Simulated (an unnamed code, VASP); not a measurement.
# Cross-check of As2O5 between VASP and the unnamed code, part 3 of 3

Wanted: the spread between two codes on one cell, functional and k mesh. Of the first pair: The structure shown is the start of the unnamed-code relaxation below; VASP solves that cell, so the two are compared at the walk's first step.

VASP 6.6.1 and the unnamed code.

So far. Step 3 (VASP: single point, PBE, start cell, pair 1): The run ends at a pressure of 14.14 GPa, with forces up to 1.9 eV/Å.

### 6. VASP: single point, PBE, relaxed cell, pair 2

Level of this step: PBE; plane waves and PAW (As, O) (VASP).

The same cell, functional, mesh and smearing now go to VASP, with its own data sets.

INCAR

```
SYSTEM = As2O5
PREC = Accurate
ENCUT = 600
EDIFF = 1E-06
NELM = 120
ISMEAR = -1
SIGMA = 0.02
LREAL = .FALSE.
ALGO = Normal
GGA = PE
NBANDS = 100
LORBIT = 11
LWAVE = .FALSE.
LCHARG = .FALSE.
ISIF = 2
LASPH = .TRUE.
GGA_COMPAT = .FALSE.
EFERMI = MIDGAP
KPAR = 4
```

POSCAR

```
As2O5
1.0
    4.6993979709      0.0000000000      0.0000000000
    0.0000000000      8.7328610999      0.0000000000
    0.0000000000      0.0000000000      8.7522800207
As O
8 20
Direct
    0.6250529512      0.3472525889      0.5970685197
    0.1250529512      0.1527474111      0.4029314803
    0.8749470488      0.6527474111      0.0970685197
    0.3749470488      0.8472525889      0.9029314803
    0.6241954080      0.9659597352      0.2160590386
    0.1241954080      0.5340402648      0.7839409614
    0.8758045920      0.0340402648      0.7160590386
    0.3758045920      0.4659597352      0.2839409614
    0.8778325884      0.3077929338      0.4442680908
    0.3778325884      0.1922070662      0.5557319092
    0.6221674116      0.6922070662      0.9442680908
    0.1221674116      0.8077929338      0.0557319092
    0.1080721362      0.5960759771      0.2644902415
    0.6080721362      0.9039240229      0.7355097585
    0.3919278638      0.4039240229      0.7644902415
    0.8919278638      0.0960759771      0.2355097585
    0.6470116236      0.4838668076      0.1558028001
    0.1470116236      0.0161331924      0.8441971999
    0.8529883764      0.5161331924      0.6558028001
    0.3529883764      0.9838668076      0.3441971999
    0.2989061062      0.2742873278      0.2542679764
    0.7989061062      0.2257126722      0.7457320236
    0.2010938938      0.7257126722      0.7542679764
    0.7010938938      0.7742873278      0.2457320236
    0.4508186007      0.4956317369      0.4754328441
    0.9508186007      0.0043682631      0.5245671559
    0.0491813993      0.5043682631      0.9754328441
    0.5491813993      0.9956317369      0.0245671559
```

KPOINTS

```
Automatic mesh
0
Gamma
6 4 4
0 0 0
```

PAW data sets: As and O (PBE family, release 64).

Started as:

```
mpirun -np 4 vasp_std
```

The log of the run:

```text
[banner, memory and clock lines left out]
running    4 mpi-ranks, on    1 nodes
[...]
[... a notice as in an earlier step ...]

 LDA part: xc-table for (Slater+PW92), standard interpolation
 POSCAR, INCAR and KPOINTS ok, starting setup
[...]
entering main loop
       N       E                     dE             d eps       ncg     rms          rms(c)
DAV:   1     0.117001422144E+04    0.11700E+04   -0.91735E+04  7224   0.168E+03
DAV:   2    -0.102855869929E+03   -0.12729E+04   -0.12397E+04  8868   0.353E+02
DAV:   3    -0.192863981240E+03   -0.90008E+02   -0.88777E+02  8632   0.979E+01
DAV:   4    -0.194584332303E+03   -0.17204E+01   -0.17102E+01  8816   0.140E+01
[...]
DAV:  13    -0.166170804536E+03   -0.18268E-04   -0.11935E-04  8488   0.421E-02    0.151E-02
DAV:  14    -0.166170802112E+03    0.24241E-05   -0.15718E-05  9576   0.224E-02    0.566E-03
DAV:  15    -0.166170801696E+03    0.41586E-06   -0.49312E-06  7504   0.102E-02
   1 F= -.16617080E+03 E0= -.16617080E+03  d E =-.800860E-17
```

OUTCAR, selected parts (step 6):

```text
  Total        3.2279512      3.3543177      3.2906827      0.0000000      0.0000000      0.0000000
  in kB       14.3985101     14.9621774     14.6783286      0.0000000      0.0000000      0.0000000
  external PRESSURE =      14.6796720 kB  Pullay stress =       0.0000000 kB

 POSITION                                       TOTAL-FORCE (eV/Angst)
 -----------------------------------------------------------------------------------
      2.93737      3.03251      5.22571        -0.001284      0.079929      0.084088
      0.58767      1.33392      3.52657        -0.001284     -0.079929     -0.084088
      4.11172      5.70035      0.84957         0.001284     -0.079929      0.084088
      1.76203      7.39894      7.90271         0.001284      0.079929     -0.084088
      2.93334      8.43559      1.89101         0.002422     -0.015523     -0.010349
      0.58364      4.66370      6.86127         0.002422      0.015523      0.010349
      4.11575      0.29727      6.26715        -0.002422      0.015523     -0.010349
      1.76606      4.06916      2.48513        -0.002422     -0.015523      0.010349
      4.12528      2.68791      3.88836        -0.002561      0.050971     -0.044658
      1.77559      1.67852      4.86392        -0.002561     -0.050971      0.044658
      2.92381      6.04495      8.26450         0.002561     -0.050971     -0.044658
      0.57411      7.05434      0.48778         0.002561      0.050971      0.044658
      0.50787      5.20545      2.31489        -0.222047      0.207665     -0.020484
      2.85757      7.89384      6.43739        -0.222047     -0.207665      0.020484
[...]
-----------------------------------------------------------------------------------
    total drift:                                0.000000     -0.000000     -0.000000

  FREE ENERGIE OF THE ION-ELECTRON SYSTEM (eV)
  ---------------------------------------------------
  free  energy   TOTEN  =      -166.1708016958 eV

  energy  without entropy=     -166.1708016958  energy(sigma->0) =     -166.17080170

[... 1 part as in an earlier step ...]

[... 2 further parts left out ...]
[key lines of the parts left out:]
E-fermi :   1.9707
```

The run ends at a pressure of 1.47 GPa, with forces up to 0.30 eV/Å.

### 7. Side by side

What differs besides the data sets and the points named for the pairs above, as far as they apply: the data sets hold 240 valence electrons in the unnamed code (on its default PAW (the set named soft_2) files) and 160 in VASP; the cutoff is 420 eV in the unnamed code and 600 eV in VASP; the unnamed code's pressure holds a Pulay correction, VASP's none. Total energies have different zeros and are not compared.

Both answers:

| quantity | unnamed code | VASP | difference |
| --- | --- | --- | --- |
| pressure (GPa) | -0.02 | 1.47 | -1.49 |
| gap on the k mesh (eV) | 1.456 | 1.430 | +0.026 |

Forces on 7 of the 28 atoms, those with the largest forces and the largest differences (eV/Å; atoms numbered as in POSCAR):

| atom | unnamed code x, y, z | VASP x, y, z |
| --- | --- | --- |
| O13 | 0.001, 0.000, -0.003 | -0.222, 0.208, -0.020 |
| O14 | 0.001, 0.000, 0.003 | -0.222, -0.208, 0.020 |
| O15 | -0.001, 0.000, -0.003 | 0.222, -0.208, -0.020 |
| O16 | -0.001, 0.000, 0.003 | 0.222, 0.208, 0.020 |
| O18 | -0.004, -0.005, -0.004 | 0.220, -0.018, 0.199 |
| O19 | 0.004, -0.005, 0.004 | -0.220, -0.018, -0.199 |
| O20 | 0.004, 0.005, -0.004 | -0.220, 0.018, 0.199 |

The forces differ by 124 meV/Å r.m.s., where the r.m.s. force is 0.003 eV/Å in the unnamed code and 0.123 eV/Å in VASP: the atoms lie near their places of rest in the unnamed code, so a percentage would say little (all taken over all components). A gap on the mesh is an upper bound, since the band edges may lie between its points.

### 8. Results

```yaml
r_m_s_force_difference_single_point_pbe_start_cell_pair_1: 25 % of the r.m.s. force
r_m_s_force_difference_single_point_pbe_relaxed_cell_pair_2: 124 meV/Å
difference_in_pressure_single_point_pbe_relaxed_cell_pair_2: -1.5 GPa
```

**Reading.** The r.m.s. force difference is 124 meV/Å (single point, PBE, relaxed cell, pair 2), beyond the 12 meV/Å picked in this series as the mark of a large difference. The data sets hold unlike numbers of valence electrons (240 in the unnamed code and 160 in VASP), so part of the differences may come from the potentials. What causes the difference of the single point, PBE, start cell, pair 1 pair stays open here. By the marks of this series, far apart in the single point, PBE, relaxed cell, pair 2 pair: the r.m.s. force difference, 124 meV/Å and the difference in pressure, -1.5 GPa. What causes the difference of the single point, PBE, relaxed cell, pair 2 pair stays open here. How closely two codes agree says nothing of how well the functional describes the real material.

[Lines on the potential files, build, host, timing and source positions are cut from VASP's logs without a mark.]

[Logs are printed without paths, hosts, clocks, repeated set-up lines and the standing remarks that a program may print on its own settings, such as how far it seeks lower states.]

[Hosts, paths, dates, database ids (printed as entryN), source tags and the programs' standing remarks are cut or masked in the printed files.]

[VASP runs that did not converge can be left out without a line of their own.]
